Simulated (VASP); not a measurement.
# BePd (P4/mmm) in VASP: a series of runs, part 2 of 2

VASP 6.6.1. Earlier steps stand in the parts before.

### Step 3. Single point, PBEsol

Input file INCAR:

```
SYSTEM = BePd
  ALGO = Fast
  EDIFF = 1E-7
  ENCUT = 520
  GGA = PS
  ISIF = 2
  ISMEAR = 0
  LASPH = .True.
  LCHARG = .True.
  LELF = .True.
  LREAL = .False.
  LVHAR = .True.
  LWAVE = .False.
  NBANDS = 13
  NELM = 60
  PREC = Accurate
  SIGMA = 0.15
```

Input file KPOINTS:

```
k-points
0
Gamma
  18 18 18
  0 0 0
```

Input file POSCAR:

```
BePd
1.0
    2.8515390356      0.0000000000      0.0000000000
    0.0000000000      2.8515390356      0.0000000000
    0.0000000000      0.0000000000      2.7374774742
Be Pd
1 1
Direct
    0.0000000000      0.0000000000      0.0000000000
    0.5000000000      0.5000000000      0.5000000000
```

Potentials or basis: VASP PAW PBE potentials, release 64 (Be, Pd).

Launch:

```console
$ cat potpaw_PBE.64/Be/POTCAR potpaw_PBE.64/Pd/POTCAR > POTCAR
$ mpirun -np 1 vasp_std > vasp.out
```

OUTCAR:

```text
SYSTEM = BePd
   EDIFF = 1E-7
   ENCUT = 520
   GGA = PS
   ISIF = 2
   ISMEAR = 0
   LASPH = .True.
   LREAL = .False.
   NELM = 60
   PREC = Accurate

 ion  position               nearest neighbor table
   1  0.000  0.000  0.000-   2 2.44   2 2.44   2 2.44   2 2.44   2 2.44   2 2.44   2 2.44   2 2.44

   2  0.500  0.500  0.500-   1 2.44   1 2.44   1 2.44   1 2.44   1 2.44   1 2.44   1 2.44   1 2.44

  LATTYP: Found a simple tetragonal cell.
 ALAT       =     2.8515390356
 C/A-ratio  =     0.9600000000

  Lattice vectors:

 A1 = (   2.8515390356,   0.0000000000,   0.0000000000)
 A2 = (   0.0000000000,   2.8515390356,   0.0000000000)
 A3 = (   0.0000000000,   0.0000000000,   2.7374774742)

Analysis of symmetry for initial positions (statically):
=====================================================================
 Subroutine PRICEL returns:
 Original cell was already a primitive cell.

 Routine SETGRP: Setting up the symmetry group for a
 simple tetragonal supercell.

 Subroutine GETGRP returns: Found 16 space group operations
 (whereof 16 operations were pure point group operations)
 out of a pool of 16 trial point group operations.

The static configuration has the point symmetry D_4h.

Analysis of symmetry for dynamics (positions and initial velocities):
=====================================================================
 Subroutine PRICEL returns:
 Original cell was already a primitive cell.

 Routine SETGRP: Setting up the symmetry group for a
 simple tetragonal supercell.

 Subroutine GETGRP returns: Found 16 space group operations
 (whereof 16 operations were pure point group operations)
 out of a pool of 16 trial point group operations.

The dynamic configuration has the point symmetry D_4h.

 Subroutine INISYM returns: Found 16 space group operations
 (whereof 16 operations are pure point group operations),
 and found     1 'primitive' translations

----------------------------------------------------------------------------------------

                                     Primitive cell

  volume of cell :      22.2592
[... 121 lines left out ...]
 RMM-DIIS sequential band-by-band and
 Gauss-broadening in eV      SIGMA  =   0.15
  energy-cutoff  :      520.00
  volume of cell :       22.26
 maximum number of plane-waves:       618
 NGX is ok and might be reduce to    24
   NGX = 11   NGY = 11   NGZ = 11

 number of electron      12.0000000 magnetization

 Free energy of the ion-electron system (eV)
  ---------------------------------------------------
  ext. energy  EPLUGINS =         0.00000000
  ---------------------------------------------------
  free energy    TOTEN  =       -11.20488898 eV

  energy without entropy =      -11.19637207  energy(sigma->0) =      -11.20063052

 E-fermi :   9.7390     XC(G=0): -12.5030

 val. band max:        9.7320690039   @ k =   0.4444   0.1667   0.0000
 cond. band min:       9.7391738119   @ k =   0.5000   0.1667   0.5000
 fundamental gap:      0.0071048080
 Fermi energy:         9.7390019572

 k-point     1 :       0.0000    0.0000    0.0000
  band No.  band energies     occupation
      1       0.0975      2.00000
      2       4.1173      2.00000
      3       4.2426      2.00000
      4       7.3393      2.00000
      5       7.5432      2.00000
      6       7.5432      2.00000
      7      14.7698      0.00000
      8      14.7698      0.00000
      9      15.9852      0.00000
     10      23.8503      0.00000
     11      24.0878      0.00000
     12      26.7856      0.00000
     13      32.8114      0.00000
[... 354 lines left out ...]
  band No.  band energies     occupation
      1       2.0551      2.00000
      2       4.5126      2.00000
      3       4.8565      2.00000
      4       6.0919      2.00000
      5       6.5287      2.00000
      6       7.4957      2.00000
      7      10.8417      0.00000
      8      16.9660      0.00000
      9      18.9962      0.00000
     10      22.5378      0.00000
     11      24.2503      0.00000
     12      26.4011      0.00000
     13      27.7609      0.00000

 [... further k-points ...]

------------------------ aborting loop because EDIFF is reached ----------------------------------------

  FORCE on cell =-STRESS in cart. coord.  units (eV):
  Direction    XX          YY          ZZ          XY          YZ          ZX
  --------------------------------------------------------------------------------------
  -------------------------------------------------------------------------------------
  Total       -0.5863838     -0.5863838      0.1039493      0.0000000     -0.0000000      0.0000000
  in kB      -42.2068922    -42.2068922      7.4820926      0.0000000     -0.0000000      0.0000000
  external PRESSURE =     -25.6438973 kB  Pullay stress =       0.0000000 kB

 VOLUME and BASIS-vectors are now :
 -----------------------------------------------------------------------------
  energy-cutoff  :      520.00
  volume of cell :       22.26
      direct lattice vectors                 reciprocal lattice vectors
     2.851539036  0.000000000  0.000000000     0.350687817  0.000000000  0.000000000
     0.000000000  2.851539036  0.000000000     0.000000000  0.350687817  0.000000000
     0.000000000  0.000000000  2.737477474     0.000000000  0.000000000  0.365299810

 POSITION                                       TOTAL-FORCE (eV/Angst)
 -----------------------------------------------------------------------------------
      0.00000      0.00000      0.00000         0.000000      0.000000      0.000000
      1.42577      1.42577      1.36874         0.000000      0.000000      0.000000
 -----------------------------------------------------------------------------------
    total drift:                                0.000000     -0.000000     -0.000000

  FREE ENERGIE OF THE ION-ELECTRON SYSTEM (eV)
  ---------------------------------------------------
  free  energy   TOTEN  =       -11.2048889758 eV

  energy  without entropy=      -11.1963720656  energy(sigma->0) =      -11.20063052
```

stdout:

```text
POSCAR found type information on POSCAR BePd
 POSCAR found :  2 types and       2 ions
 scaLAPACK will be used
 -----------------------------------------------------------------------------
|                                                                             |
|                                                                             |
|     You enforced a specific xc type in the INCAR file but a different       |
|     I HOPE YOU KNOW WHAT YOU ARE DOING!                                     |
|                                                                             |
 -----------------------------------------------------------------------------

 LDA part: xc-table for (Slater+PW92), standard interpolation
 POSCAR, INCAR and KPOINTS ok, starting setup
 FFT: planning ... GRIDC
 FFT: planning ... GRID_SOFT
 FFT: planning ... GRID
 WAVECAR not read
 entering main loop
```

Wall time 52 s (1 thread of Intel Xeon Platinum 8559C (Emerald Rapids), shared host); peak memory 0.28 GiB.

What came out:

```
Free energy            : -11.2049 eV
Pressure               : -2.6 GPa
Band gap on the k mesh : zero (bands 6 and 7 overlap by 6.25 eV)
```

Stress tensor (GPa, compression positive):
```
-4.22  0.00  0.00
 0.00 -4.22  0.00
 0.00  0.00  0.75
```

Levels at points of the mesh, in eV from the Fermi level:
```
           k point  band 4  band 5  band 6  band 7  band 8  band 9
(0.00, 0.00, 0.00)   -2.40   -2.20   -2.20    5.03    5.03    6.25
(0.50, 0.00, 0.00)   -3.94   -3.54   -2.07   -0.17   10.02   10.66
(0.50, 0.50, 0.00)   -3.08   -1.98   -1.98   -1.37    5.11    5.84
(0.00, 0.00, 0.50)   -3.99   -3.99   -2.22    0.46   10.19   10.19
(0.50, 0.00, 0.50)   -3.31   -1.83   -1.62   -1.16    5.72    6.24
(0.50, 0.50, 0.50)   -1.27   -1.03    4.83    5.60    5.60    5.67
```

Caveat: the PAW data sets were made with another functional, which shifts forces and pressure a little.

### Step 4. Single point, PBEsol

Input file INCAR:

```
SYSTEM = BePd
PREC     = Accurate       ! precision mode
ENCUT    = 520            ! plane-wave cutoff, eV
EDIFF    = 1E-6           ! SCF threshold, eV
ISMEAR   = 0              ! smearing method
SIGMA    = 0.15           ! smearing width, eV
LREAL    = .FALSE.        ! projectors in reciprocal space
LASPH    = .TRUE.         ! aspherical terms in the spheres
NELM     = 80             ! most SCF steps
ALGO     = Fast           ! electronic algorithm
ISIF     = 2              ! what is computed and relaxed
LWAVE    = .FALSE.        ! write WAVECAR
LCHARG   = .TRUE.         ! write CHGCAR
GGA      = PS             ! functional
LELF     = .TRUE.         ! ELF
LVHAR    = .TRUE.       
NBANDS   = 13             ! bands
```

Input file KPOINTS:

```
Automatic mesh
0
G
  18 18 18
  0 0 0
```

Input file POSCAR:

```
BePd
1.0
    2.7676210970      0.0000000000      0.0000000000
    0.0000000000      2.7676210970      0.0000000000
    0.0000000000      0.0000000000      2.9060021518
Be Pd
1 1
Direct
    0.0000000000      0.0000000000      0.0000000000
    0.5000000000      0.5000000000      0.5000000000
```

Potentials or basis: VASP PAW PBE potentials, release 64 (Be, Pd).

Launch:

```console
$ cat potpaw_PBE.64/Be/POTCAR potpaw_PBE.64/Pd/POTCAR > POTCAR
$ mpirun -np 1 vasp_std > vasp.out
```

OUTCAR:

```text
SYSTEM = BePd
   PREC = Accurate
   ENCUT = 520
   EDIFF = 1E-6
   ISMEAR = 0
   LREAL = .FALSE.
   LASPH = .TRUE.
   NELM = 80
   ISIF = 2
   GGA = PS

 ion  position               nearest neighbor table
   1  0.000  0.000  0.000-   2 2.44   2 2.44   2 2.44   2 2.44   2 2.44   2 2.44   2 2.44   2 2.44

   2  0.500  0.500  0.500-   1 2.44   1 2.44   1 2.44   1 2.44   1 2.44   1 2.44   1 2.44   1 2.44

  LATTYP: Found a simple tetragonal cell.
 ALAT       =     2.7676210970
 C/A-ratio  =     1.0500000000

  Lattice vectors:

[... 574 lines left out ...]

  FORCE on cell =-STRESS in cart. coord.  units (eV):
  Direction    XX          YY          ZZ          XY          YZ          ZX
  --------------------------------------------------------------------------------------
  -------------------------------------------------------------------------------------
  Total       -0.3015153     -0.3015153     -0.5131128      0.0000000      0.0000000      0.0000000
  in kB      -21.7025455    -21.7025455    -36.9329683      0.0000000      0.0000000      0.0000000
  external PRESSURE =     -26.7793531 kB  Pullay stress =       0.0000000 kB

 VOLUME and BASIS-vectors are now :
 -----------------------------------------------------------------------------
  energy-cutoff  :      520.00
  volume of cell :       22.26
      direct lattice vectors                 reciprocal lattice vectors
     2.767621097  0.000000000  0.000000000     0.361321136  0.000000000  0.000000000
     0.000000000  2.767621097  0.000000000     0.000000000  0.361321136  0.000000000
     0.000000000  0.000000000  2.906002152     0.000000000  0.000000000  0.344115368

 POSITION                                       TOTAL-FORCE (eV/Angst)
 -----------------------------------------------------------------------------------
      0.00000      0.00000      0.00000         0.000000      0.000000      0.000000
      1.38381      1.38381      1.45300         0.000000      0.000000      0.000000
 -----------------------------------------------------------------------------------
    total drift:                                0.000000     -0.000000     -0.000000

  FREE ENERGIE OF THE ION-ELECTRON SYSTEM (eV)
  ---------------------------------------------------
  free  energy   TOTEN  =       -11.2104541102 eV

  energy  without entropy=      -11.2047277040  energy(sigma->0) =      -11.20759091
```

It took 48 s on 1 thread of Intel Xeon Platinum 8559C (Emerald Rapids), shared host; peak memory 0.28 GiB.

Results:

| Property | Result |
| --- | --- |
| Free energy | -11.2105 eV |
| Pressure | -2.7 GPa |
| Band gap on the k mesh | zero (bands 6 and 7 overlap by 6.21 eV) |

Stress tensor (GPa, compression positive):
```
-2.17  0.00  0.00
 0.00 -2.17  0.00
 0.00  0.00 -3.69
```

Levels at points of the mesh, in eV from the Fermi level:
| k point | band 3 | band 4 | band 5 | band 6 | band 7 | band 8 | band 9 | band 10 |
| --- | --- | --- | --- | --- | --- | --- | --- | --- |
| (0.00, 0.00, 0.00) | -5.51 | -2.35 | -2.35 | -2.14 | 4.49 | 5.90 | 5.90 | 13.85 |
| (0.50, 0.00, 0.00) | -4.50 | -4.17 | -3.71 | -2.18 | 0.27 | 9.88 | 10.58 | 11.25 |
| (0.50, 0.50, 0.00) | -3.53 | -3.53 | -1.63 | -1.63 | -1.08 | 5.95 | 6.40 | 8.26 |
| (0.00, 0.00, 0.50) | -4.99 | -3.64 | -3.64 | -2.04 | -0.48 | 10.39 | 10.39 | 11.64 |
| (0.50, 0.00, 0.50) | -3.28 | -3.10 | -2.04 | -1.81 | -1.34 | 5.29 | 5.93 | 9.18 |
| (0.50, 0.50, 0.50) | -6.30 | -1.31 | -1.03 | 4.82 | 5.58 | 5.63 | 5.63 | 6.57 |

Caveat: the PAW data sets were made with another functional, which shifts forces and pressure a little.

### Step 5. Overview

| cell | further INCAR settings | gap on the mesh (eV) | pressure (GPa) |
| --- | --- | --- | --- |
| a = 2.892, b = 2.892, c = 2.661 Å, 2 atoms | ALGO = Fast; EDIFF = 1e-06; NBANDS = 13 | none | -1.5 |
| a = 2.852, b = 2.852, c = 2.737 Å, 2 atoms | ALGO = Fast; EDIFF = 1e-07; NBANDS = 13 | none | -2.6 |
| a = 2.768, b = 2.768, c = 2.906 Å, 2 atoms | ALGO = Fast; EDIFF = 1e-06; NBANDS = 13 | none | -2.7 |

Alike in all rows: task single point; level PBEsol; potentials or basis VASP PAW PBE potentials, release 64 (Be, Pd); no spin polarisation; k mesh 18 × 18 × 18; cutoff (eV) 520; smearing gaussian 0.15 eV.

Caveats: the PAW data sets were made with another functional, which shifts forces and pressure a little; the stress differs along the axes, from -7 to 9 GPa (at least some runs).

Absolute energies hang on the potentials; compare differences alone.
